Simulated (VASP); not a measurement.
# KCdF3 (Pnma) in VASP: relaxation of cell and atoms with LDA

Aim: the relaxation of cell and atoms of KCdF3 with LDA.

Everything below comes from runs of VASP 6.6.1. Logs are shortened: lines on timing, memory, paths and dates and some standing lists are left out, and cuts for length are marked.

### Step 1. The cell of the first run

It takes space group Pnma (No. 62, orthorhombic). The conventional cell has a = 6.181 Å, b = 8.641 Å, c = 6.082 Å, α = 90.00°, β = 90.00°, γ = 90.00°. Within 3.8 Å of K (site symmetry m) lie 12 F at 2.64 to 3.76 Å and 6 Cd at 3.55 to 3.79 Å. Within 2.9 Å of Cd (site symmetry -1) lie 6 F at 2.22 to 2.23 Å. Within 3.2 Å of F (site symmetry 1) lie 2 Cd at 2.23 Å and 3 K at 2.65 to 3.02 Å and 8 F at 3.11 to 3.19 Å. Within 2.9 Å of F (site symmetry m) lie 2 Cd at 2.22 Å and 2 K at 2.64 to 2.71 Å.

### Step 2. Relaxation of cell and atoms, LDA

INCAR

```
  PREC = Accurate
  ENCUT = 600
  EDIFF = 1E-6
  ISMEAR = 0
  SIGMA = 0.01
  LREAL = Auto
  LASPH = True
  NELM = 80
  ALGO = Normal
  ISIF = 3
  LWAVE = False
  LCHARG = False
  IBRION = 2
  NSW = 80
  EDIFFG = -0.005
  KPAR = 4
```

KPOINTS

```
regular mesh
0
Gamma
  5 4 5
```

POSCAR

```
KCdF3
1.0
    6.1810856000      0.0000000000      0.0000000000
    0.0000000000      8.6413687000      0.0000000000
    0.0000000000      0.0000000000      6.0820906000
K Cd F
4 4 12
Direct
    0.0435426700      0.2500000000      0.9899999100
    0.5435426700      0.2500000000      0.5100000900
    0.4564573300      0.7500000000      0.4899999100
    0.9564573300      0.7500000000      0.0100000900
    0.0000000000      0.0000000000      0.5000000000
    0.5000000000      0.5000000000      0.0000000000
    0.5000000000      0.0000000000      0.0000000000
    0.0000000000      0.5000000000      0.5000000000
    0.2929311600      0.4571919900      0.7053748100
    0.7929311600      0.0428080100      0.7946251900
    0.2070688400      0.5428080100      0.2053748100
    0.7070688400      0.9571919900      0.2946251900
    0.7070688400      0.5428080100      0.2946251900
    0.2070688400      0.9571919900      0.2053748100
    0.7929311600      0.4571919900      0.7946251900
    0.2929311600      0.0428080100      0.7053748100
    0.4731918500      0.2500000000      0.0815584300
    0.9731918500      0.2500000000      0.4184415700
    0.0268081500      0.7500000000      0.5815584300
    0.5268081500      0.7500000000      0.9184415700
```

Potentials or basis: VASP PAW LDA potentials, release 64 (K_sv, Cd, F).

Run with:

```sh
$ cat potpaw_LDA.64/K_sv/POTCAR potpaw_LDA.64/Cd/POTCAR potpaw_LDA.64/F/POTCAR > POTCAR
$ mpirun -np 4 vasp_std > vasp.out
```

OUTCAR:

```text
PREC = Accurate
   ENCUT = 600
   EDIFF = 1E-6
   ISMEAR = 0
   LREAL = Auto
   LASPH = True
   NELM = 80
   ISIF = 3
   IBRION = 2
   NSW = 80
   EDIFFG = -0.005

 ion  position               nearest neighbor table
   1  0.044  0.250  0.990-  18 2.64  15 2.65  10 2.65  17 2.71   6 3.55   7 3.55   5 3.69   8 3.69
                             5 3.79   8 3.79
   2  0.544  0.250  0.510-  17 2.64  16 2.65   9 2.65  18 2.71   5 3.55   8 3.55   7 3.69   6 3.69
                             6 3.79   7 3.79
   3  0.456  0.750  0.490-  20 2.64  13 2.65  12 2.65  19 2.71   5 3.55   8 3.55   7 3.69   6 3.69
                             6 3.79   7 3.79
   4  0.956  0.750  0.010-  19 2.64  14 2.65  11 2.65  20 2.71   6 3.55   7 3.55   5 3.69   8 3.69
                             5 3.79   8 3.79
   5  0.000  0.000  0.500-  18 2.22  19 2.22  12 2.23  16 2.23  14 2.23  10 2.23   2 3.55   3 3.55
                             1 3.69   4 3.69   4 3.79   1 3.79
   6  0.500  0.500  0.000-  17 2.22  20 2.22  11 2.23  15 2.23  13 2.23   9 2.23   1 3.55   4 3.55
                             3 3.69   2 3.69   2 3.79   3 3.79
   7  0.500  0.000  0.000-  17 2.22  20 2.22  10 2.23  14 2.23  12 2.23  16 2.23   1 3.55   4 3.55
                             3 3.69   2 3.69   2 3.79   3 3.79
   8  0.000  0.500  0.500-  18 2.22  19 2.22   9 2.23  13 2.23  11 2.23  15 2.23   2 3.55   3 3.55
                             1 3.69   4 3.69   4 3.79   1 3.79
   9  0.293  0.457  0.705-   8 2.23   6 2.23   2 2.65
  10  0.793  0.043  0.795-   7 2.23   5 2.23   1 2.65
  11  0.207  0.543  0.205-   6 2.23   8 2.23   4 2.65
  12  0.707  0.957  0.295-   5 2.23   7 2.23   3 2.65
  13  0.707  0.543  0.295-   8 2.23   6 2.23   3 2.65
  14  0.207  0.957  0.205-   7 2.23   5 2.23   4 2.65
  15  0.793  0.457  0.795-   6 2.23   8 2.23   1 2.65
  16  0.293  0.043  0.705-   5 2.23   7 2.23   2 2.65
  17  0.473  0.250  0.082-   6 2.22   7 2.22   2 2.64   1 2.71
  18  0.973  0.250  0.418-   5 2.22   8 2.22   1 2.64   2 2.71
  19  0.027  0.750  0.582-   5 2.22   8 2.22   4 2.64   3 2.71
  20  0.527  0.750  0.918-   6 2.22   7 2.22   3 2.64   4 2.71

  LATTYP: Found a simple orthorhombic cell.
 ALAT       =     6.0820906000
 B/A-ratio  =     1.0162764757
 C/A-ratio  =     1.4207892102

  Lattice vectors:

 A1 = (   0.0000000000,   0.0000000000,   6.0820906000)
 A2 = (   6.1810856000,   0.0000000000,   0.0000000000)
 A3 = (   0.0000000000,   8.6413687000,   0.0000000000)

Analysis of symmetry for initial positions (statically):
=====================================================================
 Subroutine PRICEL returns:
 Original cell was already a primitive cell.

 Routine SETGRP: Setting up the symmetry group for a
 simple orthorhombic supercell.

 Subroutine GETGRP returns: Found  8 space group operations
 (whereof  2 operations were pure point group operations)
 out of a pool of  8 trial point group operations.

The static configuration has the point symmetry S_2 .
[... 196 lines left out ...]
  ---------------------------------------------------
  ext. energy  EPLUGINS =         0.00000000
  ---------------------------------------------------
  free energy    TOTEN  =       -87.44809635 eV

  energy without entropy =      -87.44809635  energy(sigma->0) =      -87.44809635

 E-fermi :  -2.0566     XC(G=0):  -9.8956

 val. band max:       -2.1914617727   @ k =   0.0000   0.0000   0.0000
 cond. band min:       0.9159172506   @ k =   0.0000   0.0000   0.0000
 fundamental gap:      3.1073790233
 Fermi energy:        -2.0566075588

 k-point     1 :       0.0000    0.0000    0.0000
  band No.  band energies     occupation
      1     -28.3529      2.00000
      2     -28.3426      2.00000
      3     -28.3313      2.00000
      4     -28.3249      2.00000
      5     -22.3637      2.00000
      6     -22.2756      2.00000
[... 2365 lines left out ...]
     95       7.5325      0.00000
     96       7.5941      0.00000

 [... further k-points ...]

 [bands above 96 left out]

------------------------ aborting loop because EDIFF is reached ----------------------------------------

  FORCE on cell =-STRESS in cart. coord.  units (eV):
  Direction    XX          YY          ZZ          XY          YZ          ZX
  --------------------------------------------------------------------------------------
  -------------------------------------------------------------------------------------
  Total       -7.7792599     -7.8073703     -8.0862327      0.0000000      0.0000000      0.0000000
  in kB      -38.3661908    -38.5048275    -39.8801365      0.0000000      0.0000000      0.0000000
  external PRESSURE =     -38.9170516 kB  Pullay stress =       0.0000000 kB
[... 143 lines left out ...]
  FREE ENERGIE OF THE ION-ELECTRON SYSTEM (eV)
  ---------------------------------------------------
  free  energy   TOTEN  =       -87.6769724926 eV

  energy  without entropy=      -87.6769724926  energy(sigma->0) =      -87.67697249

[... ionic steps 4 to 18 ...]

--------------------------------------- Ionic step       19  -------------------------------------------

 number of electron     168.0000038 magnetization

------------------------ aborting loop because EDIFF is reached ----------------------------------------
[... 103 lines left out ...]
--------------------------------------- Ionic step       21  -------------------------------------------

 number of electron     168.0000033 magnetization

 Free energy of the ion-electron system (eV)
  ---------------------------------------------------
  ext. energy  EPLUGINS =         0.00000000
  ---------------------------------------------------
  free energy    TOTEN  =       -87.71158168 eV

  energy without entropy =      -87.71158168  energy(sigma->0) =      -87.71158168

 E-fermi :  -1.6952     XC(G=0): -10.2227

 val. band max:       -1.7493828221   @ k =   0.4000   0.0000   0.4000
 cond. band min:       1.4764335481   @ k =   0.0000   0.0000   0.0000
 fundamental gap:      3.2258163702
 Fermi energy:        -1.6952219712

 k-point     1 :       0.0000    0.0000    0.0000
  band No.  band energies     occupation
      1     -27.8462      2.00000
      2     -27.8303      2.00000
      3     -27.8097      2.00000
      4     -27.8009      2.00000
      5     -22.2248      2.00000
      6     -22.1432      2.00000
[... 2365 lines left out ...]
     95       8.0365      0.00000
     96       8.1228      0.00000

 [... further k-points ...]

 [bands above 96 left out]

------------------------ aborting loop because EDIFF is reached ----------------------------------------

  FORCE on cell =-STRESS in cart. coord.  units (eV):
  Direction    XX          YY          ZZ          XY          YZ          ZX
  --------------------------------------------------------------------------------------
  -------------------------------------------------------------------------------------
  Total       -0.0346356     -0.0977396     -0.0193053      0.0000000      0.0000000      0.0000000
  in kB       -0.1822046     -0.5141713     -0.1015581      0.0000000      0.0000000      0.0000000
  external PRESSURE =      -0.2659780 kB  Pullay stress =       0.0000000 kB
[... 35 lines left out ...]
  FREE ENERGIE OF THE ION-ELECTRON SYSTEM (eV)
  ---------------------------------------------------
  free  energy   TOTEN  =       -87.7115816760 eV

  energy  without entropy=      -87.7115816760  energy(sigma->0) =      -87.71158168

 reached required accuracy - stoppin
```

Wall time 35 min (4 MPI ranks of Intel Xeon 6975P-C (Granite Rapids), shared host); peak memory 0.84 GiB.

What came out:

- Free energy: -87.7116 eV
- Relaxed volume: 15.23 Å³/atom
- Relaxed cell: a = 6.108 Å, b = 8.441 Å, c = 5.908 Å, α = 90.00°, β = 90.00°, γ = 90.00°
- Space group after relaxing (to 0.1 Å): Pnma (No. 62)
- Energy gained by relaxing: 13.2 meV/atom
- Ionic steps: 21
- Pressure after relaxing: 0.0 GPa
- Largest force after relaxing: 0.004 eV/Å
- Band gap on the k mesh: 3.23 eV

Forces on the atoms (eV/Å):
```
K    0.000  0.000  0.004
K    0.000  0.000 -0.004
K    0.000  0.000  0.004
K    0.000  0.000 -0.004
Cd   0.000  0.000  0.000
Cd   0.000  0.000  0.000
Cd   0.000  0.000  0.000
Cd   0.000  0.000  0.000
F   -0.002 -0.001  0.002
F   -0.002  0.001 -0.002
F    0.002  0.001  0.002
F    0.002 -0.001 -0.002
F    0.002  0.001 -0.002
F    0.002 -0.001  0.002
F   -0.002 -0.001 -0.002
F   -0.002  0.001  0.002
F    0.001  0.000 -0.001
F    0.001  0.000  0.001
F   -0.001  0.000 -0.001
F   -0.001  0.000  0.001
```

The path:
| step | energy change (eV) | largest force (eV/Å) | pressure (GPa) | volume (Å³) |
| --- | --- | --- | --- | --- |
| 1 | 0.0000 | 0.0343 | -3.89 | 324.86 |
| 2 | -0.2288 | 0.0884 | 0.12 | 306.66 |
| 3 | -0.2289 | 0.0856 | -0.03 | 307.12 |
| 4 | -0.2327 | 0.0800 | -0.04 | 306.95 |
| 5 | -0.2425 | 0.0615 | -0.03 | 306.42 |
| 6 | -0.2540 | 0.0645 | -0.02 | 305.36 |
| 7 | -0.2390 | 0.1302 | 0.03 | 303.24 |
| 8 | -0.2553 | 0.0765 | 0.01 | 304.90 |
| 9 | -0.2589 | 0.0466 | -0.04 | 304.87 |
| 10 | -0.2601 | 0.0234 | -0.05 | 304.84 |
| 11 | -0.2620 | 0.0174 | 0.16 | 303.96 |
| 12 | -0.2620 | 0.0171 | 0.16 | 303.98 |
| 13 | -0.2622 | 0.0228 | -0.21 | 305.31 |
| 14 | -0.2627 | 0.0180 | -0.04 | 304.71 |
| 15 | -0.2632 | 0.0103 | -0.02 | 304.59 |
| 16 | -0.2633 | 0.0072 | 0.01 | 304.47 |
| 17 | -0.2633 | 0.0061 | 0.00 | 304.49 |
| 18 | -0.2634 | 0.0065 | 0.01 | 304.46 |
| 19 | -0.2634 | 0.0056 | 0.01 | 304.43 |
| 20 | -0.2635 | 0.0042 | -0.03 | 304.57 |
| 21 | -0.2635 | 0.0042 | -0.03 | 304.56 |

Final structure:
```cif
data_structure
_symmetry_space_group_name_H-M 'P 1'
_symmetry_Int_Tables_number 1
_cell_length_a 6.1077
_cell_length_b 8.4407
_cell_length_c 5.9077
_cell_angle_alpha 90.000
_cell_angle_beta 90.000
_cell_angle_gamma 90.000
_cell_volume 304.56
loop_
_atom_site_label
_atom_site_type_symbol
_atom_site_fract_x
_atom_site_fract_y
_atom_site_fract_z
_atom_site_occupancy
K1 K 0.05363 0.25000 0.98459 1
K2 K 0.55363 0.25000 0.51541 1
K3 K 0.44637 0.75000 0.48459 1
K4 K 0.94637 0.75000 0.01541 1
Cd1 Cd 0.00000 0.00000 0.50000 1
Cd2 Cd 0.50000 0.50000 0.00000 1
Cd3 Cd 0.50000 0.00000 0.00000 1
Cd4 Cd 0.00000 0.50000 0.50000 1
F1 F 0.29498 0.45163 0.70157 1
F2 F 0.79498 0.04837 0.79843 1
F3 F 0.20502 0.54837 0.20157 1
F4 F 0.70502 0.95163 0.29843 1
F5 F 0.70502 0.54837 0.29843 1
F6 F 0.20502 0.95163 0.20157 1
F7 F 0.79498 0.45163 0.79843 1
F8 F 0.29498 0.04837 0.70157 1
F9 F 0.46826 0.25000 0.09260 1
F10 F 0.96826 0.25000 0.40740 1
F11 F 0.03174 0.75000 0.59260 1
F12 F 0.53174 0.75000 0.90740 1
```

Caveat: an odd mesh through Γ misses points on the zone boundary, where band edges can lie.
